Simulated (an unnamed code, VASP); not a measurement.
# Ga2SeS in two plane-wave programs

One calculation is typed for both programs; each brings its own data sets. How far apart do they land? Of the first pair: The structure shown is the start of the unnamed-code relaxation below; VASP solves that cell, so the two are compared at the walk's first step.

Method: plane waves, with VASP 6.6.1 beside it; PBE, in the unnamed code.

**1. The starting structure**

The cell holds 4 atoms: 1 Se, 2 Ga and 1 S. Cell: a = 3.669 Å, b = 3.669 Å, c = 33.025 Å, α = 90.0°, β = 90.0°, γ = 60.0°. As first built, before any earlier steps moved the atoms or strained the cell (in the runner's words): the Se of the upper face replaced by S in a single layer of GaSe. Vacuum lies along c. The height across the vacuum is the one that the program set for its solve, not the one typed.

**2. The unnamed code: relaxation, PBE**

The unnamed code runs on its default PAW (the set named soft_2) files.

The two programs are compared at the cell with which this relaxation starts, whose forces are those of its first step.

input.yaml

```yaml
crystal:
  lattice:
    - [3.66890897, 0.0, 0.0]
    - [1.83445449, 3.17736837, 0.0]
    - [0.0, 0.0, 20.74487116]
  atoms:
    - { symbol: Se, position: [0.66666667, 0.66666667, 0.38882735] }
    - { symbol: Ga, position: [0.0, 0.0, 0.44290587] }
    - { symbol: Ga, position: [0.0, 0.0, 0.5570461] }
    - { symbol: S, position: [0.66666667, 0.66666667, 0.61117265] }
  periodic: [true, true, false]
kpoints:
  mp_grid: { grid: [8, 8, 1] }
scf:
  occupations: { method: fermi_dirac, width: 0.05 }
hamiltonian:
  xc: pbe
  pseudopotentials: { kind: paw }
output:
  forces: true
  stress: true
relax:
  f_tol: 0.02
  max_steps: 50
  cell: {}
```

The run is started by

```sh
$ dft run input.yaml --threads 4 --pin off --max-ram 8192MiB --backend cpu --events-out ev --progress --plain --runs-dir out
```

Numbers of over 12 decimals in the logs are rounded to 6 here.

The log of the run:

```text
Warning: crystal.periodic: the lattice vector that does not repeat stood 0.000° off the slab's normal, 20.745 Å along it as the deck builds it. The run solves the slab on a vector along the normal, 33.025 Å long, with every atom where it was (on the deck's vector they left 16.13 Å outside them, and the widest stretch free of ions among them is 2.37 Å). A fractional position that the run reports is one of the run's ce [...]
crystal.periodic: the lattice vector that does not repeat stood 0.000° off the slab's normal, 20.745 Å along it as the deck builds it. The run solves the slab on a vector along the normal, 33.025 Å long, with every atom where it was (on the deck's vector they left 16.13 Å outside them, and the widest stretch free of ions among them is 2.37 Å). A fractional position that the run reports is one of the run's cell, which [...]
Engine: dft, x86_64-unknown-linux-gnu
Pseudopotentials: kind: paw
Pseudopotential: Se, paw, valence charge 16, recommended cutoff 420 eV (normal), Se.paw
Pseudopotential: Ga, paw, valence charge 13, recommended cutoff 420 eV (normal), Ga.paw
Pseudopotential: S, paw, valence charge 6, recommended cutoff 420 eV (normal), S.paw
Functional definition: PBE
  parameter kappa = 0.804
  parameter beta = 0.066725
  exchange = pbe_x(kappa = kappa, mu = beta*pi^2/3)
  correlation = pbe_c(beta = beta)
Crystal: 4 atoms, lattice volume = 384.989 Å³
Basis set: ecut = 420 eV, 7491 PW (Γ), exchange–correlation on 50×50×450 points (8 copies of the dense FFT grid, shifted against one another)
Bands: 29, of which v1, the nominal top of the filled ones, is band 24 counted from 1 (23 counted from 0)
Symmetry: 6 space group operations
Space group: P3m1 (ITA 156), of the structure as read, at distance tolerance 7.3e-5 Å
k-points: 10 of 64 (time reversal used)
Non-local potential: Se, projectors of the file, l = 0: 2, l = 1: 2, l = 2: 3, l = 3: 1
Non-local potential: Ga, projectors of the file, l = 0: 2, l = 1: 2, l = 2: 3, l = 3: 1
Non-local potential: S, projectors of the file, l = 0: 2, l = 1: 2, l = 2: 2
PAW form: soft (Blöchl's): semilocal exchange-correlation on the pseudo side does not see the compensation charge
PAW one-centre angular grid: Se, 590 points (default); XC on 64 Gauss nodes
PAW one-centre angular grid: Ga, 590 points (default); XC on 64 Gauss nodes
PAW one-centre angular grid: S, 110 points (default); XC on 64 Gauss nodes
Initial density: superposition of atomic densities (neutral atoms: chi_scale 0, normalization atom), corrected by the library's trained network
Initial wavefunctions: pseudopotential atomic-orbital guess
Functional: x = pbe(κ = 0.804, μ = 0.219515), c = pbe(β = 0.066725)
[...]
SCF iter   5: F=—  HF=-13939.632767 eV  |F-HF|=—  |Δ(HF+E_count)|=   1.25e-4  Δρ=1.24e-4  dr2=6.76e-5  ethr=5.74e-7  ⟨swp⟩=3.1  Hψ=616  notcnv=0  defer=7
SCF iter   6: F=—  HF=-13939.632759 eV  |F-HF|=—  |Δ(HF+E_count)|=   7.53e-6  Δρ=4.05e-5  dr2=1.35e-5  ethr=1.41e-7  ⟨swp⟩=3.3  Hψ=663  notcnv=0  defer=7
SCF iter   7: F=—  HF=-13939.632759 eV  |F-HF|=—  |Δ(HF+E_count)|=   7.46e-7  Δρ=1.47e-5  dr2=1.99e-6  ethr=2.81e-8  ⟨swp⟩=2.2  Hψ=517  notcnv=0  defer=7
SCF iter   8: F=-13939.632758 eV  HF=-13939.632758 eV  |F-HF|=9.27e-8  |Δ(HF+E_count)|=   2.93e-7  Δρ=5.42e-6  dr2=7.75e-8  ethr=8.33e-10  ⟨swp⟩=6.8  Hψ=1426  notcnv=0
SCF 2 converged in 8 iterations: F = -13939.632758 eV  dr2 = 7.75e-8
relax step   2: F+E_penalty+E_count = -13939.63275847 eV  Δ(F+E_penalty+E_count) = -1.186e-1 eV  max|allowed force component| = 2.143e-1 eV/Å  Δτ_max = 0.0967 Å  P = +0.545 N/m  Ω = 391.785 Å³  energy of the carried Pulay correction = -3.125e-4 eV  fix = [c, alpha, beta]  reactions: c +0.000 N/m  (8 SCF iters, dr2 threshold 4.00e-7 eV, accepted)
[...]
relax step   3: F+E_penalty+E_count = -13939.63706193 eV  Δ(F+E_penalty+E_count) = -4.303e-3 eV  max|allowed force component| = 4.899e-2 eV/Å  Δτ_max = 0.0127 Å  P = +0.230 N/m  Ω = 395.072 Å³  energy of the carried Pulay correction = -4.617e-4 eV  fix = [c, alpha, beta]  reactions: c +0.000 N/m  (6 SCF iters, dr2 threshold 4.00e-7 eV, accepted)
[...]
relax step   4: F+E_penalty+E_count = -13939.63744824 eV  Δ(F+E_penalty+E_count) = -3.863e-4 eV  max|allowed force component| = 5.126e-3 eV/Å  Δτ_max = 0.0064 Å  P = +0.026 N/m  Ω = 396.127 Å³  energy of the carried Pulay correction = -5.093e-4 eV  fix = [c, alpha, beta]  reactions: c +0.000 N/m  (6 SCF iters, dr2 threshold 1.50e-7 eV, accepted)
[...]
relax step   5: F+E_penalty+E_count = -13939.63793390 eV  Δ(F+E_penalty+E_count) = -4.857e-4 eV  max|allowed force component| = 5.010e-3 eV/Å  Δτ_max = 0.0000 Å  P = +0.025 N/m  Ω = 396.127 Å³  fix = [c, alpha, beta]  reactions: c +0.000 N/m  stress off target by 2.46e-2 N/m on what of the cell is left free  SCF on the basis re-selected at this cell (its energy is not comparable with the rows above)  (9 SCF iters)
basis re-selected at this cell: Δ(F+E_penalty+E_count) = -4.857e-4 eV, ΔP = -0.002 N/m vs the last step (what re-selecting the basis moved, of the pressure what is left beyond the Pulay correction that the steps carried, after the strain that the cell walked since its last selection, with what the two solves' SCF thresholds leave and, on support functions, any second-order correction that the steps lacked; it is no m [...]
SCF converged after 9 iterations
Free energy (F): -13939.637934 eV
Harris-Foulkes:  -13939.637934 eV  (|F-HF|=9.53e-9)
Internal energy: -13939.637934 eV  (E = F + TS)
E sigma→0 (E₀):  -13939.637934 eV
Fermi energy:    -4.948815 eV
--- Per-component energies (eV) ---
  E_band       = -1128.160206
  E_kinetic    = 454.362400
  E_local      = -113571.870564  (includes V_loc(G=0)·N_el)
  E_nonlocal   = 282.664047
  E_hartree    = 56307.887138
  E_xc         = -338.169746
  E_vxc        = -299.720557  (∫ρ·V_xc dr)
  E_paw        = -6489.779169  (= ΣΔE_a)
  E_vpaw       = -609.368746  (= ΣTr[D̂ρ^β])
  E_aug_tail   = -0.000793  (compensation charges beyond the density's cutoff)
  E_ewald      = 49415.268752
  E_smearing   = -0.000000  (= −TS)
  E_closure    = -0.000000  (closes the sum)
  Σ components = -13939.637934   (vs F -13939.637934, Δ=0.00e0)
--- Forces (eV/Å), atoms counted from 1 ---
  atom   1  Se    -0.00000000     0.00000000     0.00173441
  atom   2  Ga     0.00000000     0.00000000     0.00501027
  atom   3  Ga    -0.00000000     0.00000000    -0.00288737
  atom   4  S     -0.00000000    -0.00000000    -0.00385700
  max |Σ_I F_I| component: 3.10e-7 eV/Å
--- 2D stress c σ (N/m, compression-positive) ---
        0.024640      -0.000000      -0.000000
       -0.000000       0.024640      -0.000000
       -0.000000      -0.000000       0.000000
  P = ½ c Tr σ = 0.0246 N/m
--- Relaxed structure (4 steps of the walk, 4 accepted, 1 SCFs on fresh bases) ---
  F+E_penalty+E_count = -13939.63793390 eV   max|allowed force component| = 5.010e-3 eV/Å   (the final SCF, on the basis selected at the relaxed cell)
  cell:  # Å, volume = 396.1269 Å³
    - [3.721604, -2.928212381713117e-9, 0]
    - [1.860802, 3.223003, 0]
    - [0, 0, 33.025049]
  atoms:
    - { symbol: Se, position: [0.666667, 0.666667, 0.241240] }
    - { symbol: Ga, position: [3.700743401643804e-17, -9.251858607474689e-18, 0.277967] }
    - { symbol: Ga, position: [3.700743401480776e-17, -9.251858607474689e-18, 0.352774] }
    - { symbol: S, position: [0.666667, 0.666667, 0.384300] }
```

The job ended after 4.6 s (4 threads of AMD EPYC 9R45 (Zen 5), shared host; peak memory 0.75 GiB).

Reading the cycles: dr2 is the Hartree energy of the density residual (eV), the measure of convergence; HF is the Harris–Foulkes estimate of the energy, which meets the free energy F at convergence.

**3. VASP: single point, PBE, start cell, pair 1**

The same cell, functional, mesh and smearing now go to VASP, with its own data sets.

Lines of VASP's logs that name or quote its potential files are left out.

INCAR

```
SYSTEM = Ga2SeS
PREC = Accurate
ENCUT = 400
EDIFF = 1E-06
NELM = 120
ISMEAR = -1
SIGMA = 0.05
LREAL = .FALSE.
ALGO = Normal
GGA = PE
NBANDS = 25
LORBIT = 11
LWAVE = .FALSE.
LCHARG = .FALSE.
ISIF = 2
LDIPOL = .TRUE.
IDIPOL = 3
DIPOL = 0.5 0.5 0.314
LVHAR = .TRUE.
LASPH = .TRUE.
GGA_COMPAT = .FALSE.
EFERMI = MIDGAP
NELMDL = -8
KPAR = 2
```

POSCAR

```
Ga2SeS
1.0
    3.6689090000      0.0000000000      0.0000000000
    1.8344540000      3.1773680000      0.0000000000
    0.0000000000      0.0000000000     33.0250490000
Se Ga S
1 2 1
Direct
    0.6666666526      0.6666668765      0.2442440888
    0.0000000000      0.0000000000      0.2782138189
    0.0000000000      0.0000000000      0.3499116686
    0.6666666526      0.6666668765      0.3839115576
```

KPOINTS

```
Automatic mesh
0
Gamma
8 8 1
0 0 0
```

PAW data sets: Se, Ga_d and S (PBE family, release 64).

The run is started by

```sh
$ mpirun -np 2 vasp_std
```

The log of the run:

```text
[banner, memory and clock lines left out]
running    2 mpi-ranks, on    1 nodes
 distrk:  each k-point on    1 cores,    2 groups
 distr:  one band on    1 cores,    1 groups

 POSCAR found type information on POSCAR SeGaS
 POSCAR found :  3 types and       4 ions
 LDA part: xc-table for (Slater+PW92), standard interpolation
 POSCAR, INCAR and KPOINTS ok, starting setup
 FFT: planning ... GRIDC
 FFT: planning ... GRID_SOFT
 FFT: planning ... GRID
 WAVECAR not read
 entering main loop
       N       E                     dE             d eps       ncg     rms          rms(c)
DAV:   1     0.228116938601E+03    0.22812E+03   -0.14662E+04   588   0.107E+03
DAV:   2     0.117057591370E+02   -0.21641E+03   -0.21230E+03   640   0.250E+02
DAV:   3    -0.150841897654E+02   -0.26790E+02   -0.26546E+02   666   0.950E+01
DAV:   4    -0.161392566829E+02   -0.10551E+01   -0.10533E+01   742   0.211E+01
DAV:   5    -0.161523595283E+02   -0.13103E-01   -0.13100E-01   712   0.229E+00
DAV:   6    -0.161528525363E+02   -0.49301E-03   -0.49298E-03   752   0.408E-01
DAV:   7    -0.161528618074E+02   -0.92711E-05   -0.92711E-05   720   0.572E-02
DAV:   8    -0.161528621452E+02   -0.33775E-06   -0.33770E-06   592   0.109E-02    0.705E+00
DAV:   9    -0.157767028843E+02    0.37616E+00   -0.86330E-01   759   0.156E+01    0.479E+00
DAV:  10    -0.157479031743E+02    0.28800E-01   -0.60084E-01   590   0.559E+00    0.897E-01
DAV:  11    -0.157429814156E+02    0.49218E-02   -0.75274E-02   616   0.432E+00    0.620E-01
DAV:  12    -0.157431747714E+02   -0.19336E-03   -0.13204E-02   664   0.110E+00    0.243E-01
DAV:  13    -0.157429158423E+02    0.25893E-03   -0.22610E-03   592   0.804E-01    0.935E-02
DAV:  14    -0.157428885982E+02    0.27244E-04   -0.56163E-04   600   0.382E-01    0.413E-02
[...]
DAV:  19    -0.157432730689E+02   -0.15358E-03   -0.14191E-05   463   0.162E-02    0.940E-03
DAV:  20    -0.157433143889E+02   -0.41320E-04   -0.21974E-06   480   0.887E-03    0.597E-03
DAV:  21    -0.157433466223E+02   -0.32233E-04   -0.11297E-06   440   0.610E-03    0.184E-03
DAV:  22    -0.157433543571E+02   -0.77348E-05   -0.13580E-07   456   0.343E-03    0.130E-03
DAV:  23    -0.157433652245E+02   -0.10867E-04   -0.15539E-07   404   0.314E-03    0.574E-04
DAV:  24    -0.157433684901E+02   -0.32655E-05   -0.95553E-08   438   0.143E-03    0.453E-04
DAV:  25    -0.157433702934E+02   -0.18033E-05   -0.48680E-08   416   0.118E-03    0.143E-04
DAV:  26    -0.157433706936E+02   -0.40016E-06   -0.86865E-09   390   0.116E-03
   1 F= -.15743371E+02 E0= -.15743371E+02  d E =-.240454E-10
```

(Continued in part 2 of 2.)

[Lines on the potential files, build, host, timing and source positions are cut from VASP's logs without a mark.]

[Logs are printed without paths, hosts, clocks, repeated set-up lines and the standing remarks that a program may print on its own settings, such as how far it seeks lower states.]

[Hosts, paths, dates, database ids (printed as entryN), source tags and the programs' standing remarks are cut or masked in the printed files.]

[VASP runs that did not converge can be left out without a line of their own.]
